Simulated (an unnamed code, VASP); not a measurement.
## Cross-check of Ga8Sb5P3 (GaP0.40Sb0.60, zinc blende) between VASP and the unnamed code

Wanted: the spread between two codes on one cell, functional and k mesh. The cell is invented: As first built, before any earlier steps moved the atoms or strained the cell (in the runner's words): 1x2x2 conventional cells of the GaSb type (32 atoms: 6 P, 16 Ga, 10 Sb); Sb/P share their sites, one random draw; start lattice by linear mixing of the end members' cells; atoms moved at random by 0.02 A. It may not be a known or stable phase. Of the first pair: The structure shown is the start of the unnamed-code relaxation below; VASP solves that cell, so the two are compared at the walk's first step.

Calculated with the unnamed code; plane waves, with VASP 6.6.1 beside it; PBE.

**1. The structure**

The cell holds 32 atoms: 6 P, 16 Ga and 10 Sb. Its edges and angles: a = 5.851 Å, b = 11.702 Å, c = 11.702 Å, α = 90.0°, β = 90.0°, γ = 90.0°. It derives from GaSb (GaSb type, space group 216), repeated 1×2×2. As first built, before any earlier steps moved the atoms or strained the cell (in the runner's words): 1x2x2 conventional cells of the GaSb type (32 atoms: 6 P, 16 Ga, 10 Sb); Sb/P share their sites, one random draw; start lattice by linear mixing of the end members' cells; atoms moved at random by 0.02 A.

**2. The unnamed code: relaxation, PBE**

The unnamed code runs on its default PAW (the set named soft_2) files.

The two programs are compared at the cell with which this relaxation starts, whose forces are those of its first step.

The input, input.yaml:

```yaml
crystal:
  lattice:
    - [5.851, 0.0, 0.0]
    - [0.0, 11.702, 0.0]
    - [0.0, 0.0, 11.702]
  atoms:
    - { symbol: P, position: [0.25122, 0.37518, 0.12341] }
    - { symbol: P, position: [0.2499, 0.37619, 0.6227] }
    - { symbol: P, position: [0.24844, 0.87175, 0.1228] }
    - { symbol: P, position: [0.7437, 0.6246, 0.12283] }
    - { symbol: P, position: [0.25093, 0.62527, 0.87468] }
    - { symbol: P, position: [0.7414, 0.87408, 0.87492] }
    - { symbol: Ga, position: [0.00039, 0.99738, 0.99918] }
    - { symbol: Ga, position: [0.99666, 0.24862, 0.25181] }
    - { symbol: Ga, position: [0.49724, 0.99994, 0.25151] }
    - { symbol: Ga, position: [0.49801, 0.24981, 0.00019] }
    - { symbol: Ga, position: [0.00022, 0.99791, 0.50013] }
    - { symbol: Ga, position: [0.00464, 0.24736, 0.75147] }
    - { symbol: Ga, position: [0.50041, 0.9989, 0.75342] }
    - { symbol: Ga, position: [0.50261, 0.24795, 0.50013] }
    - { symbol: Ga, position: [0.00197, 0.49968, 0.00117] }
    - { symbol: Ga, position: [0.99977, 0.75114, 0.25246] }
    - { symbol: Ga, position: [0.49769, 0.50035, 0.24921] }
    - { symbol: Ga, position: [0.50044, 0.74797, 0.99901] }
    - { symbol: Ga, position: [0.99933, 0.50154, 0.50196] }
    - { symbol: Ga, position: [0.99548, 0.74864, 0.75111] }
    - { symbol: Ga, position: [0.49319, 0.49921, 0.74983] }
    - { symbol: Ga, position: [0.5043, 0.75118, 0.49944] }
    - { symbol: Sb, position: [0.24874, 0.12457, 0.3776] }
    - { symbol: Sb, position: [0.74854, 0.12448, 0.1256] }
    - { symbol: Sb, position: [0.74959, 0.37466, 0.3731] }
    - { symbol: Sb, position: [0.24996, 0.12424, 0.87699] }
    - { symbol: Sb, position: [0.75223, 0.12496, 0.62614] }
    - { symbol: Sb, position: [0.74884, 0.3768, 0.87499] }
    - { symbol: Sb, position: [0.25199, 0.62279, 0.37559] }
    - { symbol: Sb, position: [0.74423, 0.87152, 0.37448] }
    - { symbol: Sb, position: [0.24692, 0.87528, 0.62884] }
    - { symbol: Sb, position: [0.74716, 0.62393, 0.62535] }
kpoints:
  mp_grid: { grid: [3, 2, 2], shift: [0.0, 0.5, 0.5] }
hamiltonian:
  xc: pbe
scf:
  occupations: { method: fermi_dirac, width: 0.01 }
output:
  forces: true
  stress: true
relax:
  f_tol: 0.02
  max_steps: 45
  cell: { stress_tol: 0.1 }
```

Started as:

```bash
dft run input.yaml --threads 8 --pin off --max-ram 15360MiB --backend cpu --events-out ev --progress --plain --runs-dir out
```

Numbers of over 12 decimals in the logs are rounded to 6 here.

Log:

```text
The last accepted step is kept in <dir> (removed where the run ends without a failure and the disk answers)
Engine: dft, aarch64-unknown-linux-gnu
Pseudopotentials: kind: paw
Pseudopotential: P, paw, valence charge 5, recommended cutoff 420 eV (normal), P.paw
Pseudopotential: Ga, paw, valence charge 13, recommended cutoff 420 eV (normal), Ga.paw
Pseudopotential: Sb, paw, valence charge 15, recommended cutoff 420 eV (normal), Sb.paw
Functional definition: PBE
  parameter kappa = 0.804
  parameter beta = 0.066725
  exchange = pbe_x(kappa = kappa, mu = beta*pi^2/3)
  correlation = pbe_c(beta = beta)
Crystal: 32 atoms, lattice volume = 801.217 Å³
Basis set: ecut = 420 eV, 15715 PW (Γ), exchange–correlation on 80×160×160 points (8 copies of the dense FFT grid, shifted against one another)
Bands: 233, of which v1, the nominal top of the filled ones, is band 194 counted from 1 (193 counted from 0)
Symmetry: 1 space group operations
Space group: P1 (ITA 1), of the structure as read, at distance tolerance 9.3e-5 Å
k-points: 6 of 12 (time reversal used)
Non-local potential: P, projectors of the file, l = 0: 2, l = 1: 2, l = 2: 2
Non-local potential: Ga, projectors of the file, l = 0: 2, l = 1: 2, l = 2: 3, l = 3: 1
Non-local potential: Sb, projectors of the file, l = 0: 2, l = 1: 2, l = 2: 2, l = 3: 2
PAW form: soft (Blöchl's): semilocal exchange-correlation on the pseudo side does not see the compensation charge
PAW one-centre angular grid: P, 110 points (default); XC on 64 Gauss nodes
PAW one-centre angular grid: Ga, 590 points (default); XC on 64 Gauss nodes
PAW one-centre angular grid: Sb, 590 points (default); XC on 64 Gauss nodes
Initial density: superposition of atomic densities (neutral atoms: chi_scale 0, normalization atom), corrected by the library's trained network
Initial wavefunctions: pseudopotential atomic-orbital guess
Functional: x = pbe(κ = 0.804, μ = 0.219515), c = pbe(β = 0.066725)
SCF iter   1: F=—  HF=-129910.965020 eV  |F-HF|=—  |Δ(HF+E_count)|=         —  Δρ=1.40e-3  dr2=4.34e-2  ethr=1.77e-3  ⟨swp⟩=7.2  Hψ=5601  notcnv=0  defer=4
preconditioner: auto → Resta (q_TF=auto, 2.418 Å⁻¹)  ε∞=3.6  [insulator: Δε(μ)=1.001 eV  Ē_g=13.744 eV  σ=0.010 eV  W_gap=1.00  n_scr=192 (ndim 8)  ℏωp=22.3 eV  f_vac=0.056  D(μ)=0.00/eV (n_scr^D=0)  ε∞_Penn≈3.6]
SCF iter   2: F=—  HF=-129910.923838 eV  |F-HF|=—  |Δ(HF+E_count)|=   4.12e-2  Δρ=7.78e-4  dr2=7.02e-3  ethr=1.12e-5  ⟨swp⟩=3.0  Hψ=2618  notcnv=0  defer=201
SCF iter   3: F=—  HF=-129910.924292 eV  |F-HF|=—  |Δ(HF+E_count)|=   4.54e-4  Δρ=4.18e-4  dr2=2.37e-3  ethr=1.81e-6  ⟨swp⟩=2.0  Hψ=2094  notcnv=0  defer=201
SCF iter   4: F=—  HF=-129910.925229 eV  |F-HF|=—  |Δ(HF+E_count)|=   9.37e-4  Δρ=1.54e-4  dr2=3.85e-4  ethr=6.11e-7  ⟨swp⟩=2.0  Hψ=2094  notcnv=0  defer=201
SCF iter   5: F=—  HF=-129910.925418 eV  |F-HF|=—  |Δ(HF+E_count)|=   1.88e-4  Δρ=7.11e-5  dr2=4.65e-5  ethr=9.93e-8  ⟨swp⟩=2.0  Hψ=2061  notcnv=0  defer=201
SCF iter   6: F=—  HF=-129910.925190 eV  |F-HF|=—  |Δ(HF+E_count)|=   2.27e-4  Δρ=2.60e-5  dr2=9.65e-6  ethr=1.20e-8  ⟨swp⟩=2.2  Hψ=2362  notcnv=0  defer=201
SCF iter   7: F=—  HF=-129910.925193 eV  |F-HF|=—  |Δ(HF+E_count)|=   3.18e-6  Δρ=8.52e-6  dr2=9.91e-7  ethr=2.49e-9  ⟨swp⟩=2.3  Hψ=2364  notcnv=0  defer=201
SCF iter   8: F=—  HF=-129910.925195 eV  |F-HF|=—  |Δ(HF+E_count)|=   1.41e-6  Δρ=3.40e-6  dr2=2.28e-7  ethr=2.55e-10  ⟨swp⟩=3.0  Hψ=2221  notcnv=0  defer=201
SCF iter   9: F=-129910.925195 eV  HF=-129910.925195 eV  |F-HF|=1.04e-8  |Δ(HF+E_count)|=   2.55e-8  Δρ=1.13e-6  dr2=1.56e-8  ethr=2.58e-11  ⟨swp⟩=4.3  Hψ=4616  notcnv=0
SCF 1 converged in 9 iterations: F = -129910.925195 eV  dr2 = 1.56e-8
  greatest PAW one-centre occupation: 0.996 electrons in one spin orbital (limit 2), on the Sb atom at site 29 (counted from 0), in its partial waves of l = 2
relax step   1: F+E_penalty+E_count = -129910.92519470 eV  Δ(F+E_penalty+E_count) = +0.000e0 eV  max|allowed force component| = 2.185e0 eV/Å  Δτ_max = 0.0000 Å  P = +4.242 GPa  Ω = 801.217 Å³  (9 SCF iters, dr2 threshold 1.00e-7 eV, accepted)
[...]
relax step   4: F+E_penalty+E_count = -129914.05574952 eV  Δ(F+E_penalty+E_count) = -4.370e-2 eV  max|allowed force component| = 4.642e-2 eV/Å  Δτ_max = 0.0769 Å  P = -0.054 GPa  Ω = 840.693 Å³  energy of the carried Pulay correction = -8.929e-3 eV  (6 SCF iters, dr2 threshold 3.20e-6 eV, accepted)
[...]
relax step   5: F+E_penalty+E_count = -129914.05838519 eV  Δ(F+E_penalty+E_count) = -2.636e-3 eV  max|allowed force component| = 8.469e-3 eV/Å  Δτ_max = 0.0116 Å  P = -0.004 GPa  Ω = 839.941 Å³  energy of the carried Pulay correction = -8.763e-3 eV  (6 SCF iters, dr2 threshold 1.35e-7 eV, accepted)
[...]
relax step   6: F+E_penalty+E_count = -129914.06681966 eV  Δ(F+E_penalty+E_count) = -8.434e-3 eV  max|allowed force component| = 8.468e-3 eV/Å  Δτ_max = 0.0000 Å  P = -0.006 GPa  Ω = 839.941 Å³  stress off target by 1.27e-2 GPa  SCF on the basis re-selected at this cell (its energy is not comparable with the rows above)  (8 SCF iters)
basis re-selected at this cell: Δ(F+E_penalty+E_count) = -8.434e-3 eV, ΔP = -0.002 GPa vs the last step (what re-selecting the basis moved, of the pressure what is left beyond the Pulay correction that the steps carried, after the strain that the cell walked since its last selection, with what the two solves' SCF thresholds leave and, on support functions, any second-order correction that the steps lacked; it is no m [...]
SCF converged after 8 iterations
Free energy (F): -129914.066820 eV
Harris-Foulkes:  -129914.066820 eV  (|F-HF|=5.38e-10)
Internal energy: -129914.066820 eV  (E = F + TS)
E sigma→0 (E₀):  -129914.066820 eV
Fermi energy:    7.546488 eV
--- Per-component energies (eV) ---
  E_band       = -3070.044047
  E_kinetic    = 4330.039373
  E_local      = -53383.259050  (includes V_loc(G=0)·N_el)
  E_nonlocal   = 10623.947865
  E_hartree    = 24594.537732
  E_xc         = -2848.657890
  E_vxc        = -2241.566189  (∫ρ·V_xc dr)
  E_paw        = -81000.710854  (= ΣΔE_a)
  E_vpaw       = -11588.280256  (= ΣTr[D̂ρ^β])
  E_aug_tail   = -0.001811  (compensation charges beyond the density's cutoff)
  E_ewald      = -32229.962184
  E_smearing   = -0.000000  (= −TS)
  E_closure    = -0.000000  (closes the sum)
  Σ components = -129914.066820   (vs F -129914.066820, Δ=0.00e0)
--- Forces (eV/Å), atoms counted from 1 ---
  atom   1  P     -0.00139924     0.00212004     0.00508904
  atom   2  P      0.00647848     0.00379710    -0.00470942
  atom   3  P      0.00277789     0.00239598     0.00361614
  atom   4  P     -0.00086286    -0.00256204    -0.00439607
  atom   5  P      0.00238897     0.00495889     0.00030392
  atom   6  P     -0.00095771    -0.00383603     0.00030398
  atom   7  Ga     0.00091122    -0.00207716    -0.00313748
  atom   8  Ga    -0.00389919     0.00329614     0.00017612
  atom   9  Ga    -0.00055857     0.00262308     0.00058017
  atom  10  Ga     0.00846751     0.00221675    -0.00424873
  atom  11  Ga    -0.00213666    -0.00065389     0.00306523
  atom  12  Ga    -0.00213631    -0.00247217    -0.00209775
  atom  13  Ga     0.00066268     0.00180474    -0.00088042
  atom  14  Ga    -0.00536369    -0.00011082     0.00030658
  atom  15  Ga     0.00071402     0.00065426    -0.00012038
  atom  16  Ga     0.00241223    -0.00206258    -0.00262684
  atom  17  Ga     0.00220288    -0.00013704    -0.00057426
  atom  18  Ga    -0.00096654    -0.00006609    -0.00064019
  atom  19  Ga    -0.00017213    -0.00202862     0.00049523
  atom  20  Ga    -0.00035973     0.00107170     0.00444623
  atom  21  Ga    -0.00212763    -0.00151348    -0.00188867
  atom  22  Ga     0.00575376    -0.00145533    -0.00032212
  atom  23  Sb     0.00340568     0.00047294     0.00132468
  atom  24  Sb    -0.00460719     0.00547257     0.00020622
  atom  25  Sb     0.00018823    -0.00492042     0.00003684
  atom  26  Sb    -0.00230652    -0.00192796    -0.00185283
  atom  27  Sb    -0.00010026    -0.00282432    -0.00248077
  atom  28  Sb    -0.00197140    -0.00322959     0.00682796
  atom  29  Sb    -0.00164662     0.00019906    -0.00074346
  atom  30  Sb    -0.00233574    -0.00559353     0.00565349
  atom  31  Sb     0.00096763     0.00299557    -0.00034485
  atom  32  Sb    -0.00342326     0.00339344    -0.00136704
  max |Σ_I F_I| component: 1.18e-6 eV/Å
--- Stress (GPa, compression-positive) ---
       -0.008442      -0.003330      -0.006196
       -0.003330      -0.006682       0.006459
       -0.006196       0.006459      -0.003015
  P = ⅓ Tr σ = -0.0060 GPa (-0.060 kbar)
--- Relaxed structure (5 steps of the walk, 5 accepted, 1 SCFs on fresh bases) ---
  F+E_penalty+E_count = -129914.06681966 eV   max|allowed force component| = 8.468e-3 eV/Å   (the final SCF, on the basis selected at the relaxed cell)
  cell:  # Å, volume = 839.9412 Å³
    - [5.938318, 0.000153851, -0.000433144]
    - [0.000307702, 11.886383, -0.000829306]
    - [-0.000866289, -0.000829306, 11.899691]
  atoms:
    - { symbol: P, position: [0.250805, 0.385885, 0.121312] }
    - { symbol: P, position: [0.248416, 0.379337, 0.630221] }
    - { symbol: P, position: [0.246390, 0.863579, 0.114976] }
    - { symbol: P, position: [0.750454, 0.626372, 0.115340] }
    - { symbol: P, position: [0.247939, 0.626607, 0.884381] }
    - { symbol: P, position: [0.750829, 0.863144, 0.885786] }
    - { symbol: Ga, position: [-0.00465303, 0.978948, 0.999370] }
    - { symbol: Ga, position: [1.018298, 0.261197, 0.238400] }
    - { symbol: Ga, position: [0.473418, 0.987539, 0.236553] }
    - { symbol: Ga, position: [0.480079, 0.259824, 0.00926574] }
    - { symbol: Ga, position: [-0.00488815, 1.000841, 0.497464] }
    - { symbol: Ga, position: [0.017288, 0.258576, 0.744486] }
    - { symbol: Ga, position: [0.530437, 0.987770, 0.767383] }
    - { symbol: Ga, position: [0.481943, 0.260388, 0.510480] }
    - { symbol: Ga, position: [0.012323, 0.511396, 0.00606521] }
    - { symbol: Ga, position: [0.995244, 0.745488, 0.228123] }
    - { symbol: Ga, position: [0.509270, 0.503974, 0.230207] }
    - { symbol: Ga, position: [0.501043, 0.744614, 0.998983] }
    - { symbol: Ga, position: [1.014565, 0.492416, 0.509243] }
    - { symbol: Ga, position: [0.997755, 0.745684, 0.774531] }
    - { symbol: Ga, position: [0.460058, 0.503338, 0.756231] }
    - { symbol: Ga, position: [0.500903, 0.747186, 0.499179] }
    - { symbol: Sb, position: [0.251900, 0.127977, 0.371008] }
    - { symbol: Sb, position: [0.748985, 0.121790, 0.122061] }
    - { symbol: Sb, position: [0.748860, 0.377917, 0.372366] }
    - { symbol: Sb, position: [0.249552, 0.120678, 0.879316] }
    - { symbol: Sb, position: [0.747266, 0.126556, 0.629915] }
    - { symbol: Sb, position: [0.748205, 0.381627, 0.878025] }
    - { symbol: Sb, position: [0.247683, 0.621811, 0.366890] }
    - { symbol: Sb, position: [0.748518, 0.870909, 0.365015] }
    - { symbol: Sb, position: [0.248802, 0.872362, 0.634877] }
    - { symbol: Sb, position: [0.748454, 0.622152, 0.634597] }
```

The job ended after 2.8 min (8 threads of Arm Neoverse V2, shared host; peak memory 4.9 GiB).

The column dr2 measures how far the density is from self-consistency, as an energy; F and HF (Harris–Foulkes) agree once it is small.

**3. VASP: single point, PBE, start cell, pair 1**

The same cell, functional, mesh and smearing now go to VASP, with its own data sets.

Lines of VASP's logs that name or quote its potential files are left out.

The input, INCAR:

```
SYSTEM = Ga8Sb5P3
PREC = Accurate
ENCUT = 400
EDIFF = 1E-06
NELM = 120
ISMEAR = -1
SIGMA = 0.01
LREAL = Auto
ALGO = Normal
GGA = PE
NBANDS = 168
LORBIT = 11
LWAVE = .FALSE.
LCHARG = .FALSE.
ISIF = 2
ISYM = 0
LASPH = .TRUE.
GGA_COMPAT = .FALSE.
EFERMI = MIDGAP
KPAR = 4
```

The input, POSCAR:

```
Ga8Sb5P3
1.0
    5.8510000000      0.0000000000      0.0000000000
    0.0000000000     11.7020000000      0.0000000000
    0.0000000000      0.0000000000     11.7020000000
P Ga Sb
6 16 10
Direct
    0.2512220133      0.3751837293      0.1234062553
    0.2499059990      0.3761921039      0.6226969749
    0.2484361648      0.8717484191      0.1227995214
    0.7437019313      0.6246026320      0.1228337036
    0.2509314647      0.6252691848      0.8746795420
    0.7413946334      0.8740813536      0.8749188173
    0.0003930952      0.9973765168      0.9991796274
    0.9966672364      0.2486241668      0.2518116561
    0.4972483336      0.9999401812      0.2515125620
    0.4980174329      0.2498119979      0.0001880021
    0.0002221842      0.9979063408      0.5001281832
    0.0046316869      0.2473594257      0.7514698342
    0.5004101863      0.9988976243      0.7534182191
    0.5026149376      0.2479490685      0.5001281832
    0.0019654760      0.4996838147      0.0011707400
    0.9997778158      0.7511365579      0.2524611178
    0.4976927021      0.5003503675      0.2492138096
    0.5004443685      0.7479661596      0.9990087165
    0.9993334473      0.5015381986      0.5019569304
    0.9954879508      0.7486412579      0.7511109212
    0.4931977440      0.4992138096      0.7498290890
    0.5043069561      0.7511792856      0.4994359938
    0.2487438045      0.1245684498      0.3776021193
    0.7485387113      0.1244829944      0.1256024611
    0.7495983593      0.3746624509      0.3730986156
    0.2499572723      0.1242437190      0.8769868399
    0.7522303880      0.1249615450      0.6261408306
    0.7488463511      0.3767988378      0.8749871817
    0.2519911126      0.6227909759      0.3755939156
    0.7442317553      0.8715176893      0.3744829944
    0.2469150573      0.8752777303      0.6288412237
    0.7471543326      0.6239275338      0.6253460947
```

The input, KPOINTS:

```
Points of the shifted mesh
12
Reciprocal
 0.0000000000  0.2500000000  0.2500000000 1
 0.0000000000  0.2500000000  0.7500000000 1
 0.0000000000  0.7500000000  0.2500000000 1
 0.0000000000  0.7500000000  0.7500000000 1
 0.3333333333  0.2500000000  0.2500000000 1
 0.3333333333  0.2500000000  0.7500000000 1
 0.3333333333  0.7500000000  0.2500000000 1
 0.3333333333  0.7500000000  0.7500000000 1
 0.6666666667  0.2500000000  0.2500000000 1
 0.6666666667  0.2500000000  0.7500000000 1
 0.6666666667  0.7500000000  0.2500000000 1
 0.6666666667  0.7500000000  0.7500000000 1
```

Potentials, in the order of the species: P, Ga_d and Sb (PBE family, release 64).

Started as:

```bash
mpirun -np 4 vasp_std
```

Log:

```text
[banner, memory and clock lines left out]
running    4 mpi-ranks, on    1 nodes
[...]
LDA part: xc-table for (Slater+PW92), standard interpolation
 POSCAR, INCAR and KPOINTS ok, starting setup
[...]
entering main loop
       N       E                     dE             d eps       ncg     rms          rms(c)
DAV:   1     0.298163021728E+04    0.29816E+04   -0.10067E+05  4112   0.198E+03
DAV:   2     0.470046950053E+03   -0.25116E+04   -0.24549E+04  4440   0.566E+02
DAV:   3    -0.599478121987E+02   -0.52999E+03   -0.48547E+03  4672   0.191E+02
DAV:   4    -0.122742870078E+03   -0.62795E+02   -0.61405E+02  5040   0.616E+01
[...]
DAV:  15    -0.123609431467E+03   -0.20993E-05   -0.12167E-05  4544   0.356E-02    0.354E-03
DAV:  16    -0.123609432916E+03   -0.14483E-05   -0.28620E-06  3296   0.136E-02    0.124E-03
DAV:  17    -0.123609433112E+03   -0.19656E-06   -0.10940E-06  2424   0.741E-03
   1 F= -.12360943E+03 E0= -.12360943E+03  d E =-.350336E-22
```

From OUTCAR (step 3):

```text
  Total       20.9258492     20.7412883     20.5339871     -0.2817580     -0.6631567     -0.2329860
  in kB       41.8449823     41.4759196     41.0613838     -0.5634257     -1.3261006     -0.4658972
  external PRESSURE =      41.4607619 kB  Pullay stress =       0.0000000 kB

 POSITION                                       TOTAL-FORCE (eV/Angst)
 -----------------------------------------------------------------------------------
      1.46990      4.39040      1.44410        -0.097903     -0.011136      0.196323
      1.46220      4.40220      7.28680        -0.050790     -0.199567      0.232057
      1.45360     10.20120      1.43700        -0.031971      0.091796      0.130013
      4.35140      7.30910      1.43740         0.333176      0.047519      0.166383
      1.46820      7.31690     10.23550        -0.205596     -0.024490      0.115056
      4.33790     10.22850     10.23830         0.375520     -0.124388      0.161319
      0.00230     11.67130     11.69240        -0.284716     -1.875706      0.165398
      5.83150      2.90940      2.94670         1.195724      0.880274     -1.099703
      2.90940     11.70130      2.94320        -0.934420     -0.952976     -1.085420
      2.91390      2.92330      0.00220        -0.722144      1.082885      0.975449
      0.00130     11.67750      5.85250        -0.291416     -0.062117     -0.041845
      0.02710      2.89460      8.79370         0.684429      1.371994     -1.018933
      2.92790     11.68910      8.81650         1.028404     -0.759102      0.707308
      2.94080      2.90150      5.85250        -0.876267      1.190933      0.938199
[...]
-----------------------------------------------------------------------------------
    total drift:                                0.016992      0.033031     -0.039855

  FREE ENERGIE OF THE ION-ELECTRON SYSTEM (eV)
  ---------------------------------------------------
  free  energy   TOTEN  =      -123.6094331121 eV

  energy  without entropy=     -123.6094331121  energy(sigma->0) =     -123.60943311

[... 3 further parts left out ...]
[key lines of the parts left out:]
E-fermi :   5.4180
```

The run ends at a pressure of 4.15 GPa, with forces up to 2.2 eV/Å.

[end of part 1 of 2]

[Lines on the potential files, build, host, timing and source positions are cut from VASP's logs without a mark.]

[Logs are printed without paths, hosts, clocks, repeated set-up lines and the standing remarks that a program may print on its own settings, such as how far it seeks lower states.]

[Hosts, paths, dates, database ids (printed as entryN), source tags and the programs' standing remarks are cut or masked in the printed files.]

[VASP runs that did not converge can be left out without a line of their own.]
